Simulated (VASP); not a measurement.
# NbFeF6 (R-3) in VASP: single point with r2SCAN

Aim: the single point of NbFeF6 with r2SCAN.

Everything below comes from runs of VASP 6.6.1. Logs are shortened: lines on timing, memory, paths and dates and some standing lists are left out, and cuts for length are marked.

**1. Starting point**

The structure is trigonal, space group R-3 (No. 148). Conventional cell: a = 5.325 Å, b = 5.325 Å, c = 13.965 Å, α = 90.00°, β = 90.00°, γ = 120.00°. Around F (site symmetry 1) lie 1 Nb at 1.89 Å and 1 Fe at 2.09 Å. Fe (site symmetry -3) is surrounded by 6 F at 2.09 Å. Around Nb (site symmetry -3) lie 6 F at 1.89 Å.

**2. Single point, r2SCAN**

Contents of POSCAR:

```
NbFeF6
1.0
    2.6625976300      1.5372500600      4.6549109100
   -2.6625976300      1.5372500600      4.6549109100
    0.0000000000     -3.0745001300      4.6549109100
F Fe Nb
6 1 1
Direct
    0.3557000000      0.1713000000      0.7379000000
    0.7379000000      0.3557000000      0.1713000000
    0.1713000000      0.7379000000      0.3557000000
    0.6443000000      0.8287000000      0.2621000000
    0.2621000000      0.6443000000      0.8287000000
    0.8287000000      0.2621000000      0.6443000000
    0.0000000000      0.0000000000      0.0000000000
    0.5000000000      0.5000000000      0.5000000000
```

Contents of INCAR.step1:

```
SYSTEM = NbFeF6
ALGO = Normal ; EDIFF = 1E-4
ENCUT = 520 ; GGA = PE
ISMEAR = -1 ; LASPH = .True.
LCHARG = .False. ; LREAL = .False.
LWAVE = .True. ; NBANDS = 42
NELM = 100 ; PREC = Accurate
SIGMA = 0.1
```

Contents of INCAR.step2:

```
SYSTEM = NbFeF6
ALGO = Normal ; EDIFF = 1E-7
ENCUT = 520 ; ISIF = 2
ISMEAR = -1 ; ISTART = 1
LASPH = .True. ; LCHARG = .False.
LMIXTAU = .True. ; LREAL = .False.
LWAVE = .False. ; METAGGA = R2SCAN
NBANDS = 42 ; NELM = 100
PREC = Accurate ; SIGMA = 0.1
```

Contents of KPOINTS:

```
k-points
0
Gamma
  4 4 4
  0 0 0
```

Potentials or basis: VASP PAW PBE potentials, release 64 (F, Fe, Nb_sv).

Started as:

```
$ cat potpaw_PBE.64/F/POTCAR potpaw_PBE.64/Fe/POTCAR potpaw_PBE.64/Nb_sv/POTCAR > POTCAR
$ cp INCAR.step1 INCAR
$ mpirun -np 1 vasp_std > vasp.out
$ cp INCAR.step2 INCAR
$ mpirun -np 1 vasp_std > vasp.out
```

OUTCAR:

```text
SYSTEM = NbFeF6
   EDIFF = 1E-7
   ENCUT = 520
   ISIF = 2
   ISMEAR = -1
   ISTART = 1
   LASPH = .True.
   LREAL = .False.
   METAGGA = R2SCAN
   NELM = 100
   PREC = Accurate

 ion  position               nearest neighbor table
   1  0.356  0.171  0.738-   8 1.89   7 2.09
   2  0.738  0.356  0.171-   8 1.89   7 2.09
   3  0.171  0.738  0.356-   8 1.89   7 2.09
   4  0.644  0.829  0.262-   8 1.89   7 2.09
   5  0.262  0.644  0.829-   8 1.89   7 2.09
   6  0.829  0.262  0.644-   8 1.89   7 2.09
   7  0.000  0.000  0.000-   1 2.09   4 2.09   3 2.09   6 2.09   5 2.09   2 2.09
   8  0.500  0.500  0.500-   1 1.89   4 1.89   2 1.89   5 1.89   3 1.89   6 1.89

  LATTYP: Found a trigonal (rhomboedric) cell.
 ALAT       =     5.5785983424
 COS(alpha) =     0.5443924724

  Lattice vectors:

 A1 = (   2.6625976300,   1.5372500600,   4.6549109100)
 A2 = (  -2.6625976300,   1.5372500600,   4.6549109100)
 A3 = (   0.0000000000,  -3.0745001300,   4.6549109100)

Analysis of symmetry for initial positions (statically):
=====================================================================
 Subroutine PRICEL returns:
 Original cell was already a primitive cell.

 Routine SETGRP: Setting up the symmetry group for a
 trigonal (rhombohedral) supercell.

 Subroutine GETGRP returns: Found  6 space group operations
 (whereof  6 operations were pure point group operations)
 out of a pool of 12 trial point group operations.

The static configuration has the point symmetry S_6 .

Analysis of symmetry for dynamics (positions and initial velocities):
=====================================================================
 Subroutine PRICEL returns:
 Original cell was already a primitive cell.

 Routine SETGRP: Setting up the symmetry group for a
 trigonal (rhombohedral) supercell.

 Subroutine GETGRP returns: Found  6 space group operations
 (whereof  6 operations were pure point group operations)
 out of a pool of 12 trial point group operations.

The dynamic configuration has the point symmetry S_6 .

 Subroutine INISYM returns: Found  6 space group operations
 (whereof  6 operations are pure point group operations),
 and found     1 'primitive' translations

----------------------------------------------------------------------------------------

                                     Primitive cell

  volume of cell :     114.3175

  direct lattice vectors                    reciprocal lattice vectors
     2.662597630  1.537250060  4.654910910     0.187786541  0.108418709  0.071608961
    -2.662597630  1.537250060  4.654910910    -0.187786541  0.108418709  0.071608961
     0.000000000 -3.074500130  4.654910910     0.000000000 -0.216837417  0.071608961

  length of vectors
     5.578598342  5.578598342  5.578597192     0.228355523  0.228355523  0.228355663

  position of ions in fractional coordinates (direct lattice)
     0.355700000  0.171300000  0.737900000
     0.737900000  0.355700000  0.171300000
     0.171300000  0.737900000  0.355700000
     0.644300000  0.828700000  0.262100000
     0.262100000  0.644300000  0.828700000
     0.828700000  0.262100000  0.644300000
     0.000000000  0.000000000  0.000000000
     0.500000000  0.500000000  0.500000000

  ion indices of the primitive-cell ions
   primitive index   ion index
                 1           1
                 2           2
                 3           3
                 4           4
                 5           5
                 6           6
                 7           7
                 8           8

----------------------------------------------------------------------------------------

 KPOINTS: k-points

Automatic generation of k-mesh.
 Grid dimensions read from file:
 generate k-points for:    4    4    4

 Generating k-lattice:

  Cartesian coordinates                     Fractional coordinates (reciprocal lattice)
     0.046946635  0.027104677  0.017902240     0.250000000  0.000000000  0.000000000
    -0.046946635  0.027104677  0.017902240     0.000000000  0.250000000  0.000000000
     0.000000000 -0.054209354  0.017902240     0.000000000  0.000000000  0.250000000

  Length of vectors
     0.057088881  0.057088881  0.057088916

  Shift w.r.t. Gamma in fractional coordinates (k-lattice)
     0.000000000  0.000000000  0.000000000

 Subroutine IBZKPT returns following result:
 ===========================================

 Found     14 irreducible k-points:

 Following reciprocal coordinates:
            Coordinates               Weight
  0.000000  0.000000  0.000000      1.000000
  0.250000  0.000000  0.000000      6.000000
  0.500000  0.000000  0.000000      3.000000
  0.250000  0.250000  0.000000      6.000000
  0.500000  0.250000  0.000000      6.000000
  0.500000  0.000000 -0.250000      6.000000
 -0.250000  0.250000  0.000000      6.000000
  0.500000  0.500000  0.000000      3.000000
  0.250000  0.250000  0.250000      2.000000
  0.500000  0.250000  0.250000      6.000000
 -0.250000  0.250000  0.250000      6.000000
  0.500000  0.500000  0.250000      6.000000
 -0.250000  0.500000  0.250000      6.000000
  0.500000  0.500000  0.500000      1.000000
   k-points           NKPTS =     14   k-points in BZ     NKDIM =     14   number of bands    NBANDS=     42
   number of dos      NEDOS =    301   number of ions     NIONS =      8
   total plane-waves  NPLWV =  74088
   dimension x,y,z NGX =    42 NGY =   42 NGZ =   42
   dimension x,y,z NGXF=    84 NGYF=   84 NGZF=   84
   ions per type =               6   1   1
   NGX,Y,Z   is equivalent  to a cutoff of  12.52, 12.52, 12.52 a.u.
   NGXF,Y,Z  is equivalent  to a cutoff of  25.03, 25.03, 25.03 a.u.
 SYSTEM =  NbFeF6
   PREC   = accura    normal or accurate (medium, high low for compatibility)
   ISTART =      1    job   : 0-new  1-cont  2-samecut
   ICHARG =      0    charge: 1-file 2-atom 10-const
   ISPIN  =      1    spin polarized calculation?
   LNONCOLLINEAR =      F non collinear calculations
   LSORBIT =      F    spin-orbit coupling
   LASPH  =      T    aspherical Exc in radial PAW
   ENCUT  =  520.0 eV  38.22 Ry    6.18 a.u.  10.37 10.37 10.37*2*pi/ulx,y,z
   NELM   =    100;   NELMIN=  2; NELMDL=  0     # of ELM steps
   EDIFF  = 0.1E-06   stopping-criterion for ELM
   LREAL  =      F    real-space projection
   EDIFFG = 0.1E-05   stopping-criterion for IOM
   NSW    =      0    number of steps for IOM
   IBRION =     -1    ionic relax: 0-MD 1-quasi-New 2-CG
   NFREE  =      0    steps in history (QN), initial steepest desc. (CG)
   ISIF   =      2    stress and relaxation
   ISYM   =      2    0-nonsym 1-usesym 2-fastsym
   POTIM  = 0.5000    time-step for ionic-motion
   TEBEG  =    0.0;   TEEND  =   0.0 temperature during run
   PSTRESS=    0.0 pullay stress
   NELECT =      63.0000    total number of electrons
   NUPDOWN=      -1.0000    fix difference up-down
   EMIN   =  10.00;   EMAX   =-10.00  energy-range for DOS
   EFERMI =   0.00;   METHOD = LEGACY
   ISMEAR =    -1;   SIGMA  =   0.10  broadening in eV -4-tet -1-fermi 0-gaus
   EFERMI_NEDOS =   21; number of points for ismear=-14 and -15
   IALGO  =     38    algorithm
   IMIX   =      4    mixing-type and parameters
     AMIX     =   0.40;   BMIX     =  1.00
     AMIX_MAG =   1.60;   BMIX_MAG =  1.00
  volume/ion in A,a.u.               =      14.29        96.43
  Fermi-wavevector in a.u.,A,eV,Ry     =   1.342201  2.536391 24.510932  1.801503
  Thomas-Fermi vector in A             =   2.470374
   LORBIT       =      0    0 simple, 1 ext, 2 COOP (PROOUT), +10 PAW based schemes
   METAGGA = R2SCAN    functional components
   LHFCALC =     F    Hartree Fock is set to
   AEXX    =    0.0000 exact exchange contribution
   IVDW    =     0    specifies the selected vdW correction
   LEPSILON=     F    determine dielectric tensor
   LRPA    =     F    only Hartree local field effects (RPA)
 non-spin polarized calculation
  energy-cutoff  :      520.00
  volume of cell :      114.32
 maximum number of plane-waves:      3090
 NGX is ok and might be reduce to    42
   NGX = 21   NGY = 21   NGZ = 21

 number of electron      62.9999997 magnetization

 Free energy of the ion-electron system (eV)
  ---------------------------------------------------
  ext. energy  EPLUGINS =         0.00000000
  ---------------------------------------------------
  free energy    TOTEN  =       -78.38408427 eV

  energy without entropy =      -78.19106524  energy(sigma->0) =      -78.28757476

 E-fermi :   3.5934     XC(G=0):  -9.5245

 val. band max:        3.4799065837   @ k =   0.5000   0.5000   0.0000
 cond. band min:       3.6475435639   @ k =  -0.2500   0.2500   0.0000
 fundamental gap:      0.1676369802
 Fermi energy:         3.5933778164

 k-point     1 :       0.0000    0.0000    0.0000
  band No.  band energies     occupation
      1     -56.8170      2.00000
      2     -32.7585      2.00000
      3     -32.6598      2.00000
      4     -32.6598      2.00000
      5     -24.6489      2.00000
      6     -24.4806      2.00000
[... 34 lines left out ...]
     41      12.2053      0.00000
     42      12.5124      0.00000

 k-point     2 :       0.2500    0.0000    0.0000
  band No.  band energies     occupation
      1     -56.8170      2.00000
      2     -32.7586      2.00000
      3     -32.6627      2.00000
      4     -32.6602      2.00000
      5     -24.5709      2.00000
      6     -24.4931      2.00000
[... 34 lines left out ...]
     41      11.2368      0.00000
     42      12.4600      0.00000

 k-point     3 :       0.5000    0.0000    0.0000
  band No.  band energies     occupation
      1     -56.8169      2.00000
      2     -32.7586      2.00000
      3     -32.6655      2.00000
      4     -32.6606      2.00000
      5     -24.5129      2.00000
      6     -24.4909      2.00000
[... 34 lines left out ...]
     41      11.2223      0.00000
     42      12.4932      0.00000

 k-point     4 :       0.2500    0.2500    0.0000
  band No.  band energies     occupation
      1     -56.8170      2.00000
      2     -32.7592      2.00000
      3     -32.6620      2.00000
      4     -32.6607      2.00000
      5     -24.5846      2.00000
      6     -24.4898      2.00000
[... 394 lines left out ...]
     41      10.9583      0.00000
     42      11.8549      0.00000

 k-point    13 :      -0.2500    0.5000    0.2500
  band No.  band energies     occupation
      1     -56.8169      2.00000
      2     -32.7596      2.00000
      3     -32.6632      2.00000
      4     -32.6624      2.00000
      5     -24.5680      2.00000
      6     -24.4902      2.00000
[... 34 lines left out ...]
     41      10.3885      0.00000
     42      10.4325      0.00000

 k-point    14 :       0.5000    0.5000    0.5000
  band No.  band energies     occupation
      1     -56.8170      2.00000
      2     -32.7629      2.00000
      3     -32.6601      2.00000
      4     -32.6601      2.00000
      5     -24.4997      2.00000
      6     -24.4861      2.00000
[... 34 lines left out ...]
     41      11.6382      0.00000
     42      13.1157      0.00000

------------------------ aborting loop because EDIFF is reached ----------------------------------------

  FORCE on cell =-STRESS in cart. coord.  units (eV):
  Direction    XX          YY          ZZ          XY          YZ          ZX
  --------------------------------------------------------------------------------------
  -------------------------------------------------------------------------------------
  Total        4.1386197      4.1386122      4.0442106     -0.0000428     -0.0000000      0.0000000
  in kB       58.0033953     58.0032900     56.6802380     -0.0006002     -0.0000000      0.0000000
  external PRESSURE =      57.5623078 kB  Pullay stress =       0.0000000 kB

 VOLUME and BASIS-vectors are now :
 -----------------------------------------------------------------------------
  energy-cutoff  :      520.00
  volume of cell :      114.32
      direct lattice vectors                 reciprocal lattice vectors
     2.662597630  1.537250060  4.654910910     0.187786541  0.108418709  0.071608961
    -2.662597630  1.537250060  4.654910910    -0.187786541  0.108418709  0.071608961
     0.000000000 -3.074500130  4.654910910     0.000000000 -0.216837417  0.071608961

 POSITION                                       TOTAL-FORCE (eV/Angst)
 -----------------------------------------------------------------------------------
      0.49098     -1.45854      5.88800         0.390000     -1.852332     -1.481973
      1.01764      1.15447      5.88800         1.409168      1.263915     -1.481973
     -1.50863      0.30407      5.88800        -1.799168      0.588417     -1.481973
     -0.49098      1.45854      8.07674        -0.390000      1.852332      1.481973
     -1.01764     -1.15447      8.07674        -1.409168     -1.263915      1.481973
      1.50863     -0.30407      8.07674         1.799168     -0.588417      1.481973
      0.00000      0.00000      0.00000         0.000000      0.000000     -0.000000
      0.00000     -0.00000      6.98237         0.000000      0.000000     -0.000000
 -----------------------------------------------------------------------------------
    total drift:                                0.000000     -0.000000      0.000000

  FREE ENERGIE OF THE ION-ELECTRON SYSTEM (eV)
  ---------------------------------------------------
  free  energy   TOTEN  =       -78.3840842716 eV

  energy  without entropy=      -78.1910652428  energy(sigma->0) =      -78.28757476
```

Wall time 8.3 min (1 thread of Intel Xeon Platinum 8259CL at 2.50GHz (Skylake/Cascade Lake), shared host); peak memory 0.31 GiB.

Results:

```yaml
Free_energy: -78.3841 eV
Pressure: 5.8 GPa
Largest_force: 2.404 eV/Å
Band_gap_on_the_k_mesh: none (metal or under the smearing width)
```

Forces on the atoms (eV/Å):
```
F    0.390 -1.852 -1.482
F    1.409  1.264 -1.482
F   -1.799  0.588 -1.482
F   -0.390  1.852  1.482
F   -1.409 -1.264  1.482
F    1.799 -0.588  1.482
Fe   0.000  0.000  0.000
Nb   0.000  0.000  0.000
```

Stress tensor (GPa, compression positive):
```
5.80 0.00 0.00
0.00 5.80 0.00
0.00 0.00 5.67
```

Levels at points of the mesh, in eV from the Fermi level:
```csv
k point,band 27,band 28,band 29,band 30,band 31,band 32,band 33,band 34,band 35,band 36
"(0.00, 0.00, 0.00)",-6.96,-6.96,-1.60,-1.59,-1.59,-0.11,-0.11,0.52,0.86,0.86
"(0.50, 0.00, 0.00)",-7.10,-7.01,-1.40,-1.38,-1.37,0.29,0.32,0.40,0.58,0.60
"(0.50, 0.50, 0.00)",-7.35,-6.98,-1.60,-1.40,-1.38,-0.11,0.22,0.42,0.66,0.84
"(0.50, 0.50, 0.50)",-7.09,-7.09,-1.39,-1.36,-1.36,0.35,0.41,0.41,0.59,0.59
```

Caveat: the PAW data sets were made with another functional, which shifts forces and pressure a little; an odd number of electrons without spin polarisation forces a metal; a magnetic or distorted state may lie lower; the run has no spin polarisation; semilocal functionals often make such compounds metallic where correlation or magnetic order opens a gap, which also shifts bond lengths. With open d or f shells a metallic result of r2SCAN can be an artefact of self-interaction; +U or a hybrid may open a gap.
